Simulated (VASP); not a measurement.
# LiZn3 (P-6m2) in VASP: notebook

The runs below take LiZn3 through single point, with BLYP, LDA, PBEsol.

All numbers are computed with VASP 6.6.1; they aren't measurements. Logs are shortened: lines on timing, memory, paths and dates and some standing lists are left out, and cuts for length are marked.

## (1) Starting point

The structure is hexagonal, space group P-6m2 (No. 187). The conventional cell has a = 2.798 Å, b = 2.798 Å, c = 8.827 Å, α = 90.00°, β = 90.00°, γ = 120.00°. Li (site symmetry -6m2) is surrounded by 6 Zn at 2.73 Å and 6 Li at 2.80 Å. Around Zn (site symmetry -6m2) lie 12 Zn at 2.74 to 2.80 Å. Around Zn (site symmetry 3m) lie 3 Li at 2.73 Å and 9 Zn at 2.74 to 2.80 Å.

The cell comes from a database or a generator and needn't be the stable form of this composition.

## (2) Single point, BLYP

Contents of INCAR:

```
PREC = Accurate ; ENCUT = 520
EDIFF = 1E-6 ; ISMEAR = 0
SIGMA = 0.1 ; LREAL = F
LASPH = T ; NELM = 100
ALGO = Normal ; ISIF = 2
LWAVE = F ; LCHARG = F
GGA = B5 ; ALDAX = 1.0
AGGAX = 1.0 ; AGGAC = 1.0
ALDAC = 0.0 ; NBANDS = 28
```

Contents of KPOINTS:

```
regular mesh
0
Gamma
  11 11 3
```

Contents of POSCAR:

```
LiZn3
1.0
    2.7981567100      0.0000000000      0.0000000000
   -1.3990783600      2.4232747900      0.0000000000
    0.0000000000      0.0000000000      8.8269400000
Li Zn
1 3
Direct
    0.0000000000      0.0000000000      0.0000000000
    0.0000000000      0.0000000000      0.5000000000
    0.6666666667      0.3333333333      0.2493840000
    0.6666666667      0.3333333333      0.7506160000
```

Potentials or basis: VASP PAW PBE potentials, release 64 (Li_sv, Zn).

Command:

```bash
$ cat potpaw_PBE.64/Li_sv/POTCAR potpaw_PBE.64/Zn/POTCAR > POTCAR
$ mpirun -np 1 vasp_std > vasp.out
```

OUTCAR:

```text
PREC = Accurate
   ENCUT = 520
   EDIFF = 1E-6
   ISMEAR = 0
   LREAL = F
   LASPH = T
   NELM = 100
   ISIF = 2
   GGA = B5

 ion  position               nearest neighbor table
   1  0.000  0.000  0.000-   3 2.73   4 2.73   3 2.73   4 2.73   3 2.73   4 2.73
   2  0.000  0.000  0.500-   3 2.74   4 2.74   3 2.74   4 2.74   3 2.74   4 2.74
   3  0.667  0.333  0.249-   1 2.73   1 2.73   1 2.73   2 2.74   2 2.74   2 2.74
   4  0.667  0.333  0.751-   1 2.73   1 2.73   1 2.73   2 2.74   2 2.74   2 2.74

  LATTYP: Found a hexagonal cell.
 ALAT       =     2.7981567100
 C/A-ratio  =     3.1545552715

  Lattice vectors:

 A1 = (   2.7981567100,   0.0000000000,   0.0000000000)
 A2 = (  -1.3990783600,   2.4232747900,   0.0000000000)
 A3 = (   0.0000000000,   0.0000000000,   8.8269400000)

Analysis of symmetry for initial positions (statically):
=====================================================================
 Subroutine PRICEL returns:
 Original cell was already a primitive cell.

 Routine SETGRP: Setting up the symmetry group for a
 hexagonal supercell.

 Subroutine GETGRP returns: Found 12 space group operations
 (whereof 12 operations were pure point group operations)
 out of a pool of 24 trial point group operations.

The static configuration has the point symmetry D_3h.

Analysis of symmetry for dynamics (positions and initial velocities):
=====================================================================
 Subroutine PRICEL returns:
 Original cell was already a primitive cell.

 Routine SETGRP: Setting up the symmetry group for a
 hexagonal supercell.

 Subroutine GETGRP returns: Found 12 space group operations
 (whereof 12 operations were pure point group operations)
 out of a pool of 24 trial point group operations.

The dynamic configuration has the point symmetry D_3h.

 Subroutine INISYM returns: Found 12 space group operations
 (whereof 12 operations are pure point group operations),
 and found     1 'primitive' translations

----------------------------------------------------------------------------------------

                                     Primitive cell

  volume of cell :      59.8529

  direct lattice vectors                    reciprocal lattice vectors
[... 83 lines left out ...]
   ISTART =      0    job   : 0-new  1-cont  2-samecut
   ICHARG =      2    charge: 1-file 2-atom 10-const
   ISPIN  =      1    spin polarized calculation?
   LNONCOLLINEAR =      F non collinear calculations
   LSORBIT =      F    spin-orbit coupling
   LASPH  =      T    aspherical Exc in radial PAW
   ENCUT  =  520.0 eV  38.22 Ry    6.18 a.u.   5.20  5.20 16.41*2*pi/ulx,y,z
   NELM   =    100;   NELMIN=  2; NELMDL= -5     # of ELM steps
   EDIFF  = 0.1E-05   stopping-criterion for ELM
   LREAL  =      F    real-space projection
   EDIFFG = 0.1E-04   stopping-criterion for IOM
   NSW    =      0    number of steps for IOM
   IBRION =     -1    ionic relax: 0-MD 1-quasi-New 2-CG
   NFREE  =      0    steps in history (QN), initial steepest desc. (CG)
   ISIF   =      2    stress and relaxation
   ISYM   =      2    0-nonsym 1-usesym 2-fastsym
   POTIM  = 0.5000    time-step for ionic-motion
   TEBEG  =    0.0;   TEEND  =   0.0 temperature during run
   PSTRESS=    0.0 pullay stress
   NELECT =      39.0000    total number of electrons
   NUPDOWN=      -1.0000    fix difference up-down
   EMIN   =  10.00;   EMAX   =-10.00  energy-range for DOS
   EFERMI =   0.00;   METHOD = LEGACY
   ISMEAR =     0;   SIGMA  =   0.10  broadening in eV -4-tet -1-fermi 0-gaus
   EFERMI_NEDOS =   21; number of points for ismear=-14 and -15
   IALGO  =     38    algorithm
   IMIX   =      4    mixing-type and parameters
     AMIX     =   0.40;   BMIX     =  1.00
     AMIX_MAG =   1.60;   BMIX_MAG =  1.00
  volume/ion in A,a.u.               =      14.96       100.98
  Fermi-wavevector in a.u.,A,eV,Ry     =   1.419280  2.682050 27.406973  2.014356
  Thomas-Fermi vector in A             =   2.540317
   LORBIT       =      0    0 simple, 1 ext, 2 COOP (PROOUT), +10 PAW based schemes
   GGA     = B5    functional components
   LHFCALC =     F    Hartree Fock is set to
   AEXX    =    0.0000 exact exchange contribution
   IVDW    =     0    specifies the selected vdW correction
   LEPSILON=     F    determine dielectric tensor
   LRPA    =     F    only Hartree local field effects (RPA)
 non-spin polarized calculation
 Gauss-broadening in eV      SIGMA  =   0.10
  energy-cutoff  :      520.00
  volume of cell :       59.85
 maximum number of plane-waves:      1625
 NGX is ok and might be reduce to    24
   NGX = 11   NGY = 11   NGZ = 33

 number of electron      39.0000008 magnetization

 Free energy of the ion-electron system (eV)
  ---------------------------------------------------
  ext. energy  EPLUGINS =         0.00000000
  ---------------------------------------------------
  free energy    TOTEN  =        -3.05464349 eV

  energy without entropy =       -3.04397424  energy(sigma->0) =       -3.04930887

 E-fermi :   3.1999     XC(G=0): -10.1778

 val. band max:        3.1768841106   @ k =   0.1818   0.0909   0.0000
 cond. band min:       3.2242948895   @ k =   0.3636   0.1818   0.3333
 fundamental gap:      0.0474107790
 Fermi energy:         3.1998533390

 k-point     1 :       0.0000    0.0000    0.0000
  band No.  band energies     occupation
      1     -43.6921      2.00000
      2      -6.6749      2.00000
      3      -5.3501      2.00000
      4      -5.2678      2.00000
      5      -4.6444      2.00000
      6      -4.6444      2.00000
[... 733 lines left out ...]
     27      13.7590      0.00000
     28      15.3032      0.00000

 [... further k-points ...]
[... 5 lines left out ...]
  --------------------------------------------------------------------------------------
  -------------------------------------------------------------------------------------
  Total        1.4995355      1.4995355      1.7323474     -0.0000000      0.0000000     -0.0000000
  in kB       40.1404714     40.1404713     46.3725200     -0.0000001      0.0000000     -0.0000000
  external PRESSURE =      42.2178209 kB  Pullay stress =       0.0000000 kB

 VOLUME and BASIS-vectors are now :
 -----------------------------------------------------------------------------
  energy-cutoff  :      520.00
  volume of cell :       59.85
      direct lattice vectors                 reciprocal lattice vectors
     2.798156710  0.000000000  0.000000000     0.357378126  0.206332358  0.000000000
    -1.399078360  2.423274790  0.000000000     0.000000000  0.412664715  0.000000000
     0.000000000  0.000000000  8.826940000     0.000000000  0.000000000  0.113289543

 POSITION                                       TOTAL-FORCE (eV/Angst)
 -----------------------------------------------------------------------------------
      0.00000      0.00000      0.00000         0.000000      0.000000     -0.000000
      0.00000      0.00000      4.41347        -0.000000      0.000000     -0.000000
      1.39908      0.80776      2.20130        -0.000000     -0.000000     -0.371228
      1.39908      0.80776      6.62564        -0.000000      0.000000      0.371228
 -----------------------------------------------------------------------------------
    total drift:                               -0.000000      0.000000      0.000000

  FREE ENERGIE OF THE ION-ELECTRON SYSTEM (eV)
  ---------------------------------------------------
  free  energy   TOTEN  =        -3.0546434889 eV

  energy  without entropy=       -3.0439742440  energy(sigma->0) =       -3.04930887
```

stdout:

```text
POSCAR found type information on POSCAR LiZn
 POSCAR found :  2 types and       4 ions
 scaLAPACK will be used
 -----------------------------------------------------------------------------
|                                                                             |
|                                                                             |
|     You enforced a specific xc type in the INCAR file but a different       |
|     I HOPE YOU KNOW WHAT YOU ARE DOING!                                     |
|                                                                             |
 -----------------------------------------------------------------------------

 LDA part: xc-table for (Slater(with rela. corr.)+VWN5), standard interpolation
 POSCAR, INCAR and KPOINTS ok, starting setup
 FFT: planning ... GRIDC
 FFT: planning ... GRID_SOFT
 FFT: planning ... GRID
 WAVECAR not read
 entering main loop
```

It took 2.8 min on 1 thread of AMD EPYC 7R13, shared host; peak memory 0.17 GiB.

Results:

```
Free energy            : -3.0546 eV
Largest force          : 0.371 eV/Å
Band gap on the k mesh : none (metal or under the smearing width)
```

Forces on the atoms (eV/Å):
```
Li   0.000  0.000  0.000
Zn   0.000  0.000  0.000
Zn   0.000  0.000 -0.371
Zn   0.000  0.000  0.371
```

Levels at points of the mesh, in eV from the Fermi level:
```csv
k point,band 16,band 17,band 18,band 19,band 20,band 21,band 22,band 23,band 24,band 25
"(0.00, 0.00, 0.00)",-7.28,-7.21,-7.21,-5.48,-1.89,1.13,8.73,9.19,14.40,14.40
```

Caveat: the cutoff is under 1.25 times the usual one of these potentials, so pressure, stress and relaxed cells hold a basis-set (Pulay) error; the PAW data sets were made with another functional, which shifts forces and pressure a little.

## (3) Single point, LDA

Contents of INCAR:

```
PREC     = Accurate       # precision mode
ENCUT    = 520            # plane-wave cutoff, eV
EDIFF    = 1E-6           # SCF threshold, eV
ISMEAR   = 0              # smearing method
SIGMA    = 0.1            # smearing width, eV
LREAL    = False          # projectors in reciprocal space
LASPH    = True           # aspherical terms in the spheres
NELM     = 80             # most SCF steps
ALGO     = Normal         # electronic algorithm
ISIF     = 2              # what is computed and relaxed
LWAVE    = False          # write WAVECAR
LCHARG   = True           # write CHGCAR
LELF     = True           # ELF
LVHAR    = True         
NBANDS   = 28             # bands
```

Contents of KPOINTS:

```
Automatic mesh
0
Gamma
  11 11 3
```

POSCAR is that of step 2.

Potentials or basis: VASP PAW LDA potentials, release 64 (Li_sv, Zn).

Command:

```bash
$ cat potpaw_LDA.64/Li_sv/POTCAR potpaw_LDA.64/Zn/POTCAR > POTCAR
$ mpirun -np 1 vasp_std > vasp.out
```

Run time: 1.9 min. Hardware: 1 thread of AMD EPYC 7R13, shared host; peak memory 0.15 GiB.

It converged, with:

| Item | Value |
| --- | --- |
| Free energy | -7.8855 eV |
| Largest force | 0.065 eV/Å |
| Band gap on the k mesh | none (metal or under the smearing width) |

Forces in eV/Å, atoms in the order of the input:
```
Li   0.000  0.000  0.000
Zn   0.000  0.000  0.000
Zn   0.000  0.000  0.065
Zn   0.000  0.000 -0.065
```

Levels at points of the mesh, in eV from the Fermi level:
```
           k point  band 18  band 19  band 20  band 21  band 22  band 23
(0.00, 0.00, 0.00)    -7.09    -5.42    -1.92     1.15     8.71     9.16
```

Caveat: the cutoff is under 1.25 times the usual one of these potentials, so pressure, stress and relaxed cells hold a basis-set (Pulay) error.

## (4) Single point, PBEsol

Contents of INCAR:

```
ALGO = Normal ; EDIFF = 1E-7
ENCUT = 520 ; GGA = PS
ISIF = 2 ; ISMEAR = 0
LASPH = T ; LCHARG = T
LELF = T ; LREAL = F
LVHAR = T ; LWAVE = F
NBANDS = 28 ; NELM = 60
PREC = Accurate ; SIGMA = 0.1
```

Contents of KPOINTS:

```
k-points
0
Gamma
  11 11 3
```

POSCAR is that of step 3.

Potentials or basis: VASP PAW PBE potentials, release 64 (Li_sv, Zn).

Command:

```bash
$ cat potpaw_PBE.64/Li_sv/POTCAR potpaw_PBE.64/Zn/POTCAR > POTCAR
$ mpirun -np 1 vasp_std > vasp.out
```

OUTCAR:

```text
EDIFF = 1E-7
   ENCUT = 520
   GGA = PS
   ISIF = 2
   ISMEAR = 0
   LASPH = T
   LREAL = F
   NELM = 60
   PREC = Accurate

 ion  position               nearest neighbor table
   1  0.000  0.000  0.000-   3 2.73   4 2.73   3 2.73   4 2.73   3 2.73   4 2.73
   2  0.000  0.000  0.500-   3 2.74   4 2.74   3 2.74   4 2.74   3 2.74   4 2.74
   3  0.667  0.333  0.249-   1 2.73   1 2.73   1 2.73   2 2.74   2 2.74   2 2.74
   4  0.667  0.333  0.751-   1 2.73   1 2.73   1 2.73   2 2.74   2 2.74   2 2.74

  LATTYP: Found a hexagonal cell.
 ALAT       =     2.7981567100
 C/A-ratio  =     3.1545552715

  Lattice vectors:

 A1 = (   2.7981567100,   0.0000000000,   0.0000000000)
 A2 = (  -1.3990783600,   2.4232747900,   0.0000000000)
 A3 = (   0.0000000000,   0.0000000000,   8.8269400000)

Analysis of symmetry for initial positions (statically):
=====================================================================
 Subroutine PRICEL returns:
 Original cell was already a primitive cell.

 Routine SETGRP: Setting up the symmetry group for a
[... 167 lines left out ...]
  ext. energy  EPLUGINS =         0.00000000
  ---------------------------------------------------
  free energy    TOTEN  =        -6.96781769 eV

  energy without entropy =       -6.95688454  energy(sigma->0) =       -6.96235111

 E-fermi :   2.5563     XC(G=0): -10.8232

 val. band max:        2.5095050654   @ k =   0.3636   0.2727   0.3333
 cond. band min:       2.5922411325   @ k =   0.3636   0.2727   0.3333
 fundamental gap:      0.0827360671
 Fermi energy:         2.5563180187

 k-point     1 :       0.0000    0.0000    0.0000
  band No.  band energies     occupation
      1     -42.7471      2.00000
      2      -7.3426      2.00000
      3      -5.9350      2.00000
      4      -5.7294      2.00000
      5      -5.0470      2.00000
      6      -5.0470      2.00000
[... 733 lines left out ...]
     27      13.1800      0.00000
     28      14.6919      0.00000

 [... further k-points ...]
[... 5 lines left out ...]
  --------------------------------------------------------------------------------------
  -------------------------------------------------------------------------------------
  Total       -1.7917369     -1.7917369     -0.4636756      0.0000000      0.0000000      0.0000000
  in kB      -47.9622936    -47.9622935    -12.4119490      0.0000001      0.0000000      0.0000000
  external PRESSURE =     -36.1121787 kB  Pullay stress =       0.0000000 kB

 VOLUME and BASIS-vectors are now :
 -----------------------------------------------------------------------------
  energy-cutoff  :      520.00
  volume of cell :       59.85
      direct lattice vectors                 reciprocal lattice vectors
     2.798156710  0.000000000  0.000000000     0.357378126  0.206332358  0.000000000
    -1.399078360  2.423274790  0.000000000     0.000000000  0.412664715  0.000000000
     0.000000000  0.000000000  8.826940000     0.000000000  0.000000000  0.113289543

 POSITION                                       TOTAL-FORCE (eV/Angst)
 -----------------------------------------------------------------------------------
      0.00000      0.00000      0.00000         0.000000     -0.000000      0.000000
      0.00000      0.00000      4.41347         0.000000      0.000000      0.000000
      1.39908      0.80776      2.20130        -0.000000      0.000000      0.026671
      1.39908      0.80776      6.62564        -0.000000     -0.000000     -0.026671
 -----------------------------------------------------------------------------------
    total drift:                               -0.000000      0.000000      0.000000

  FREE ENERGIE OF THE ION-ELECTRON SYSTEM (eV)
  ---------------------------------------------------
  free  energy   TOTEN  =        -6.9678176930 eV

  energy  without entropy=       -6.9568845360  energy(sigma->0) =       -6.96235111
```

Run time: 2.2 min. Hardware: 1 thread of AMD EPYC 7R13, shared host; peak memory 0.17 GiB.

What came out:

- Free energy: -6.9678 eV
- Largest force: 0.027 eV/Å
- Band gap on the k mesh: none (metal or under the smearing width)

Forces on the atoms (eV/Å):
```
Li   0.000  0.000  0.000
Zn   0.000  0.000  0.000
Zn   0.000  0.000  0.027
Zn   0.000  0.000 -0.027
```

Caveat: the cutoff is under 1.25 times the usual one of these potentials, so pressure, stress and relaxed cells hold a basis-set (Pulay) error; the PAW data sets were made with another functional, which shifts forces and pressure a little.

## (5) The runs side by side

```tsv
level	potentials or basis	gap on the mesh (eV)	largest force (eV/Å)
BLYP	VASP PAW PBE potentials, release 64 (Li_sv, Zn)	none	0.37
LDA	VASP PAW LDA potentials, release 64 (Li_sv, Zn)	none	0.06
PBEsol	VASP PAW PBE potentials, release 64 (Li_sv, Zn)	none	0.03
```

Alike in all rows: task single point; no spin polarisation; cell as given; k mesh 11 × 11 × 3; cutoff (eV) 520; smearing gaussian 0.1 eV.

Caveats: the cutoff is under 1.25 times the usual one of these potentials, so pressure, stress and relaxed cells hold a basis-set (Pulay) error; the PAW data sets were made with another functional, which shifts forces and pressure a little (some runs).

Absolute energies hang on the potentials; compare differences alone.
